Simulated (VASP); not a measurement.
# Ca2In (Pnma) in VASP: single point with PBEsol

Aim: the single point of Ca2In with PBEsol.

All numbers are computed with VASP 6.6.1; they aren't measurements. Logs are shortened: lines on timing, memory, paths and dates and some standing lists are left out, and cuts for length are marked.

**1. The structure**

The structure is orthorhombic, space group Pnma (No. 62). Conventional cell: a = 7.090 Å, b = 5.309 Å, c = 9.839 Å, α = 90.00°, β = 90.00°, γ = 90.00°. Ca (site symmetry m) has 5 In at 3.34 to 3.66 Å and 8 Ca at 3.62 to 3.79 Å as nearest neighbours. Around Ca (site symmetry m) lie 4 In at 3.20 to 3.26 Å and 2 Ca at 3.62 Å. In (site symmetry m) has 9 Ca at 3.20 to 3.66 Å as nearest neighbours.

The cell comes from a database or a generator and needn't be the stable form of this composition.

**2. Single point, PBEsol**

File INCAR:

```
PREC = Accurate ; ENCUT = 520
EDIFF = 1E-6 ; ISMEAR = -1
SIGMA = 0.05 ; LREAL = False
LASPH = True ; NELM = 80
ALGO = Normal ; ISIF = 2
LWAVE = False ; LCHARG = True
GGA = PS ; LVHAR = True
NBANDS = 78 ; KPAR = 4
```

File KPOINTS:

```
regular mesh
0
Gamma
  6 7 4
```

File POSCAR:

```
Ca2In
1.0
    7.0896874755      0.0000000000      0.0000000000
    0.0000000000      5.3092209018      0.0000000000
    0.0000000000      0.0000000000      9.8394970655
Ca In
8 4
Direct
    0.4654480073      0.7500000000      0.7959861609
    0.5345519927      0.2500000000      0.2040138391
    0.9654480073      0.7500000000      0.7040138391
    0.0345519927      0.2500000000      0.2959861609
    0.3242433197      0.7500000000      0.4332233091
    0.6757566803      0.2500000000      0.5667766909
    0.8242433197      0.7500000000      0.0667766909
    0.1757566803      0.2500000000      0.9332233091
    0.2791292755      0.7500000000      0.1101320594
    0.7208707245      0.2500000000      0.8898679406
    0.7791292755      0.7500000000      0.3898679406
    0.2208707245      0.2500000000      0.6101320594
```

Potentials or basis: VASP PAW PBE potentials, release 64 (Ca_sv, In_d).

Run with:

```sh
$ cat potpaw_PBE.64/Ca_sv/POTCAR potpaw_PBE.64/In_d/POTCAR > POTCAR
$ mpirun -np 4 vasp_std > vasp.out
```

OUTCAR:

```text
PREC = Accurate
   ENCUT = 520
   EDIFF = 1E-6
   ISMEAR = -1
   LREAL = False
   LASPH = True
   NELM = 80
   ISIF = 2
   GGA = PS

 ion  position               nearest neighbor table
   1  0.465  0.750  0.796-  10 3.34  10 3.34   9 3.36
   2  0.535  0.250  0.204-   9 3.34   9 3.34  10 3.36
   3  0.965  0.750  0.704-  12 3.34  12 3.34  11 3.36
   4  0.035  0.250  0.296-  11 3.34  11 3.34  12 3.36
   5  0.324  0.750  0.433-   9 3.20  11 3.25  12 3.26  12 3.26
   6  0.676  0.250  0.567-  10 3.20  12 3.25  11 3.26  11 3.26
   7  0.824  0.750  0.067-  11 3.20   9 3.25  10 3.26  10 3.26
   8  0.176  0.250  0.933-  12 3.20  10 3.25   9 3.26   9 3.26
   9  0.279  0.750  0.110-   5 3.20   7 3.25   8 3.26   8 3.26   2 3.34   2 3.34   1 3.36
  10  0.721  0.250  0.890-   6 3.20   8 3.25   7 3.26   7 3.26   1 3.34   1 3.34   2 3.36
  11  0.779  0.750  0.390-   7 3.20   5 3.25   6 3.26   6 3.26   4 3.34   4 3.34   3 3.36
  12  0.221  0.250  0.610-   8 3.20   6 3.25   5 3.26   5 3.26   3 3.34   3 3.34   4 3.36

  LATTYP: Found a simple orthorhombic cell.
 ALAT       =     5.3092209018
 B/A-ratio  =     1.3353536435
 C/A-ratio  =     1.8532845492

  Lattice vectors:

 A1 = (   0.0000000000,  -5.3092209018,   0.0000000000)
 A2 = (   7.0896874755,   0.0000000000,   0.0000000000)
 A3 = (   0.0000000000,   0.0000000000,   9.8394970655)

Analysis of symmetry for initial positions (statically):
=====================================================================
 Subroutine PRICEL returns:
 Original cell was already a primitive cell.

 Routine SETGRP: Setting up the symmetry group for a
 simple orthorhombic supercell.

 Subroutine GETGRP returns: Found  8 space group operations
 (whereof  2 operations were pure point group operations)
 out of a pool of  8 trial point group operations.

The static configuration has the point symmetry S_2 .
 The point group associated with its full space group is D_2h.

Analysis of symmetry for dynamics (positions and initial velocities):
=====================================================================
 Subroutine PRICEL returns:
 Original cell was already a primitive cell.

 Routine SETGRP: Setting up the symmetry group for a
 simple orthorhombic supercell.

 Subroutine GETGRP returns: Found  8 space group operations
 (whereof  2 operations were pure point group operations)
 out of a pool of  8 trial point group operations.

The dynamic configuration has the point symmetry S_2 .
 The point group associated with its full space group is D_2h.

 Subroutine INISYM returns: Found  8 space group operations
 (whereof  2 operations are pure point group operations),
 and found     1 'primitive' translations

----------------------------------------------------------------------------------------

                                     Primitive cell

  volume of cell :     370.3657

  direct lattice vectors                    reciprocal lattice vectors
     7.089687475  0.000000000  0.000000000     0.141049941  0.000000000  0.000000000
     0.000000000  5.309220902  0.000000000     0.000000000  0.188351553  0.000000000
     0.000000000  0.000000000  9.839497065     0.000000000  0.000000000  0.101631211

  length of vectors
     7.089687475  5.309220902  9.839497065     0.141049941  0.188351553  0.101631211

  position of ions in fractional coordinates (direct lattice)
     0.465448007  0.750000000  0.795986161
     0.534551993  0.250000000  0.204013839
     0.965448007  0.750000000  0.704013839
     0.034551993  0.250000000  0.295986161
     0.324243320  0.750000000  0.433223309
     0.675756680  0.250000000  0.566776691
     0.824243320  0.750000000  0.066776691
     0.175756680  0.250000000  0.933223309
     0.279129275  0.750000000  0.110132059
     0.720870725  0.250000000  0.889867941
     0.779129275  0.750000000  0.389867941
     0.220870725  0.250000000  0.610132059

  ion indices of the primitive-cell ions
   primitive index   ion index
                 1           1
                 2           2
                 3           3
                 4           4
                 5           5
                 6           6
                 7           7
                 8           8
                 9           9
                10          10
                11          11
                12          12

----------------------------------------------------------------------------------------

 KPOINTS: regular mesh

Automatic generation of k-mesh.
 Grid dimensions read from file:
 generate k-points for:    6    7    4

 Generating k-lattice:

  Cartesian coordinates                     Fractional coordinates (reciprocal lattice)
     0.023508323  0.000000000  0.000000000     0.166666667  0.000000000  0.000000000
     0.000000000  0.026907365  0.000000000     0.000000000  0.142857143  0.000000000
     0.000000000  0.000000000  0.025407803     0.000000000  0.000000000  0.250000000

  Length of vectors
     0.023508323  0.026907365  0.025407803

  Shift w.r.t. Gamma in fractional coordinates (k-lattice)
     0.000000000  0.000000000  0.000000000

 Subroutine IBZKPT returns following result:
 ===========================================

 Found     48 irreducible k-points:

 Following reciprocal coordinates:
            Coordinates               Weight
  0.000000  0.000000  0.000000      1.000000
  0.166667  0.000000  0.000000      2.000000
  0.333333  0.000000  0.000000      2.000000
  0.500000  0.000000  0.000000      1.000000
  0.000000  0.142857  0.000000      2.000000
  0.166667  0.142857  0.000000      4.000000
[... 16 lines left out ...]
  0.333333  0.142857  0.250000      8.000000
  0.500000  0.142857  0.250000      4.000000
 [... further k-points ...]
   k-points           NKPTS =     48   k-points in BZ     NKDIM =     48   number of bands    NBANDS=     78
   number of dos      NEDOS =    301   number of ions     NIONS =     12
   total plane-waves  NPLWV = 172800
   dimension x,y,z NGX =    54 NGY =   40 NGZ =   80
   dimension x,y,z NGXF=   108 NGYF=   80 NGZF=  160
   ions per type =               8   4
   NGX,Y,Z   is equivalent  to a cutoff of  12.66, 12.53, 13.52 a.u.
   NGXF,Y,Z  is equivalent  to a cutoff of  25.32, 25.05, 27.03 a.u.
 SYSTEM =  unknown system
   PREC   = accura    normal or accurate (medium, high low for compatibility)
   ISTART =      0    job   : 0-new  1-cont  2-samecut
   ICHARG =      2    charge: 1-file 2-atom 10-const
   ISPIN  =      1    spin polarized calculation?
   LNONCOLLINEAR =      F non collinear calculations
   LSORBIT =      F    spin-orbit coupling
   LASPH  =      T    aspherical Exc in radial PAW
   ENCUT  =  520.0 eV  38.22 Ry    6.18 a.u.  13.18  9.87 18.29*2*pi/ulx,y,z
   NELM   =     80;   NELMIN=  2; NELMDL= -5     # of ELM steps
   EDIFF  = 0.1E-05   stopping-criterion for ELM
   LREAL  =      F    real-space projection
   EDIFFG = 0.1E-04   stopping-criterion for IOM
   NSW    =      0    number of steps for IOM
   IBRION =     -1    ionic relax: 0-MD 1-quasi-New 2-CG
   NFREE  =      0    steps in history (QN), initial steepest desc. (CG)
   ISIF   =      2    stress and relaxation
   ISYM   =      2    0-nonsym 1-usesym 2-fastsym
   POTIM  = 0.5000    time-step for ionic-motion
   TEBEG  =    0.0;   TEEND  =   0.0 temperature during run
   PSTRESS=    0.0 pullay stress
   NELECT =     132.0000    total number of electrons
   NUPDOWN=      -1.0000    fix difference up-down
   EMIN   =  10.00;   EMAX   =-10.00  energy-range for DOS
   EFERMI =   0.00;   METHOD = LEGACY
   ISMEAR =    -1;   SIGMA  =   0.05  broadening in eV -4-tet -1-fermi 0-gaus
   EFERMI_NEDOS =   21; number of points for ismear=-14 and -15
   IALGO  =     38    algorithm
   IMIX   =      4    mixing-type and parameters
     AMIX     =   0.40;   BMIX     =  1.00
     AMIX_MAG =   1.60;   BMIX_MAG =  1.00
  volume/ion in A,a.u.               =      30.86       208.28
  Fermi-wavevector in a.u.,A,eV,Ry     =   1.160707  2.193418 18.330318  1.347240
  Thomas-Fermi vector in A             =   2.297287
   LORBIT       =      0    0 simple, 1 ext, 2 COOP (PROOUT), +10 PAW based schemes
   GGA     = PS    functional components
   LHFCALC =     F    Hartree Fock is set to
   AEXX    =    0.0000 exact exchange contribution
   IVDW    =     0    specifies the selected vdW correction
   LEPSILON=     F    determine dielectric tensor
   LRPA    =     F    only Hartree local field effects (RPA)
 non-spin polarized calculation
  energy-cutoff  :      520.00
  volume of cell :      370.37
 maximum number of plane-waves:     10001
 NGX is ok and might be reduce to    54
   NGX = 27   NGY = 19   NGZ = 37

 number of electron     132.0000019 magnetization

 Free energy of the ion-electron system (eV)
  ---------------------------------------------------
  ext. energy  EPLUGINS =         0.00000000
  ---------------------------------------------------
  free energy    TOTEN  =       -33.83372696 eV

  energy without entropy =      -33.74962753  energy(sigma->0) =      -33.79167725

 E-fermi :   3.8171     XC(G=0):  -9.0849

 val. band max:        3.8144415950   @ k =   0.1667   0.0000   0.5000
 cond. band min:       3.8273713667   @ k =   0.1667   0.4286   0.0000
 fundamental gap:      0.0129297717
 Fermi energy:         3.8170699232

 k-point     1 :       0.0000    0.0000    0.0000
  band No.  band energies     occupation
      1     -37.3831      2.00000
      2     -37.3816      2.00000
      3     -37.3702      2.00000
      4     -37.3700      2.00000
      5     -37.2206      2.00000
      6     -37.2193      2.00000
[... 70 lines left out ...]
     77       5.5991      0.00000
     78       6.0132      0.00000

 k-point     2 :       0.1667    0.0000    0.0000
  band No.  band energies     occupation
      1     -37.3822      2.00000
      2     -37.3808      2.00000
      3     -37.3711      2.00000
      4     -37.3707      2.00000
      5     -37.2206      2.00000
      6     -37.2195      2.00000
[... 1774 lines left out ...]
 k-point    24 :       0.5000    0.1429    0.2500
  band No.  band energies     occupation
      1     -37.3764      2.00000
      2     -37.3764      2.00000
      3     -37.3758      2.00000
      4     -37.3758      2.00000
      5     -37.2201      2.00000
      6     -37.2201      2.00000
[... 70 lines left out ...]
     77       5.6927      0.00000
     78       5.6930      0.00000

 [... further k-points ...]
[... 5 lines left out ...]
  --------------------------------------------------------------------------------------
  -------------------------------------------------------------------------------------
  Total        0.0774716      0.0817091      0.0901054      0.0000000      0.0000000      0.0000000
  in kB        0.3351371      0.3534682      0.3897897      0.0000000      0.0000000      0.0000000
  external PRESSURE =       0.3594650 kB  Pullay stress =       0.0000000 kB

 VOLUME and BASIS-vectors are now :
 -----------------------------------------------------------------------------
  energy-cutoff  :      520.00
  volume of cell :      370.37
      direct lattice vectors                 reciprocal lattice vectors
     7.089687475  0.000000000  0.000000000     0.141049941  0.000000000  0.000000000
     0.000000000  5.309220902  0.000000000     0.000000000  0.188351553  0.000000000
     0.000000000  0.000000000  9.839497065     0.000000000  0.000000000  0.101631211

 POSITION                                       TOTAL-FORCE (eV/Angst)
 -----------------------------------------------------------------------------------
      3.29988      3.98192      7.83210        -0.001178     -0.000000      0.000820
      3.78981      1.32731      2.00739         0.001178      0.000000     -0.000820
      6.84472      3.98192      6.92714        -0.001178      0.000000     -0.000820
      0.24496      1.32731      2.91235         0.001178      0.000000      0.000820
      2.29878      3.98192      4.26270         0.000741      0.000000      0.000404
      4.79090      1.32731      5.57680        -0.000741     -0.000000     -0.000404
      5.84363      3.98192      0.65705         0.000741      0.000000     -0.000404
      1.24606      1.32731      9.18245        -0.000741      0.000000      0.000404
      1.97894      3.98192      1.08364         0.001023      0.000000     -0.000670
      5.11075      1.32731      8.75585        -0.001023     -0.000000      0.000670
      5.52378      3.98192      3.83610         0.001023      0.000000      0.000670
      1.56590      1.32731      6.00339        -0.001023      0.000000     -0.000670
 -----------------------------------------------------------------------------------
    total drift:                                0.000000      0.000000      0.000000

  FREE ENERGIE OF THE ION-ELECTRON SYSTEM (eV)
  ---------------------------------------------------
  free  energy   TOTEN  =       -33.8337269621 eV

  energy  without entropy=      -33.7496275344  energy(sigma->0) =      -33.79167725
```

It took 5.2 min on 4 MPI ranks of Intel Xeon 6975P-C (Granite Rapids), shared host; peak memory 1.1 GiB.

Results:

```yaml
Free_energy: -33.8337 eV
Pressure: 0.0 GPa
Band_gap_on_the_k_mesh: none (metal or under the smearing width)
```

Caveat: the PAW data sets were made with another functional, which shifts forces and pressure a little.
